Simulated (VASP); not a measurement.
In4Te3: work function with PBE

In4Te3, a slab with vacuum:

```xyz
7
Lattice="3.6100 0.0000 0.0000 0.0000 3.6100 0.0000 0.0000 0.0000 25.8300" Properties=species:S:1:pos:R:3 pbc="T T T"
In    0.0000    0.0000    7.5000
In    0.0000    0.0000   11.1100
In    0.0000    0.0000   14.7200
In    0.0000    0.0000   18.3300
Te    1.8050    1.8050    9.3050
Te    1.8050    1.8050   12.9150
Te    1.8050    1.8050   16.5250
```

```json
{
 "Program": "VASP 6.6.1",
 "Task": "work function",
 "Functional": "PBE",
 "Potentials or basis": "VASP PAW PBE potentials, release 64 (In_d, Te)",
 "Cutoff": "520 eV",
 "k mesh": "7 × 7 × 1",
 "Occupations": "fermi-dirac, width 0.05 eV",
 "Spin": "no spin polarisation",
 "Dipole correction": "yes",
 "Monkhorst-Pack mesh": "yes",
 "Further INCAR settings": "ADDGRID = True; ALGO = Normal; EDIFF = 1e-07; EFIELD = -0.3"
}
```

```
Largest force : 0.824 eV/Å
```

Forces on the atoms (eV/Å):
```
In   0.000  0.000 -0.776
In   0.000  0.000  0.063
In   0.000  0.000 -0.051
In   0.000  0.000  0.824
Te   0.000  0.000 -0.433
Te   0.000  0.000  0.009
Te   0.000  0.000  0.365
```

Levels at points of the mesh, in eV from the Fermi level:
```tsv
k point	band 32	band 33	band 34	band 35	band 36	band 37	band 38	band 39
(0.00, 0.00, 0.00)	-1.08	-0.43	-0.39	-0.39	0.40	1.38	2.85	3.31
```

It took 16 min on 1 thread of Intel(R) Xeon(R) Platinum 8259CL CPU @ 2.50GHz (Skylake/Cascade Lake), on a shared host, peak memory 0.66 GiB.

Spin-orbit coupling is left out, which matters for the levels of Te.
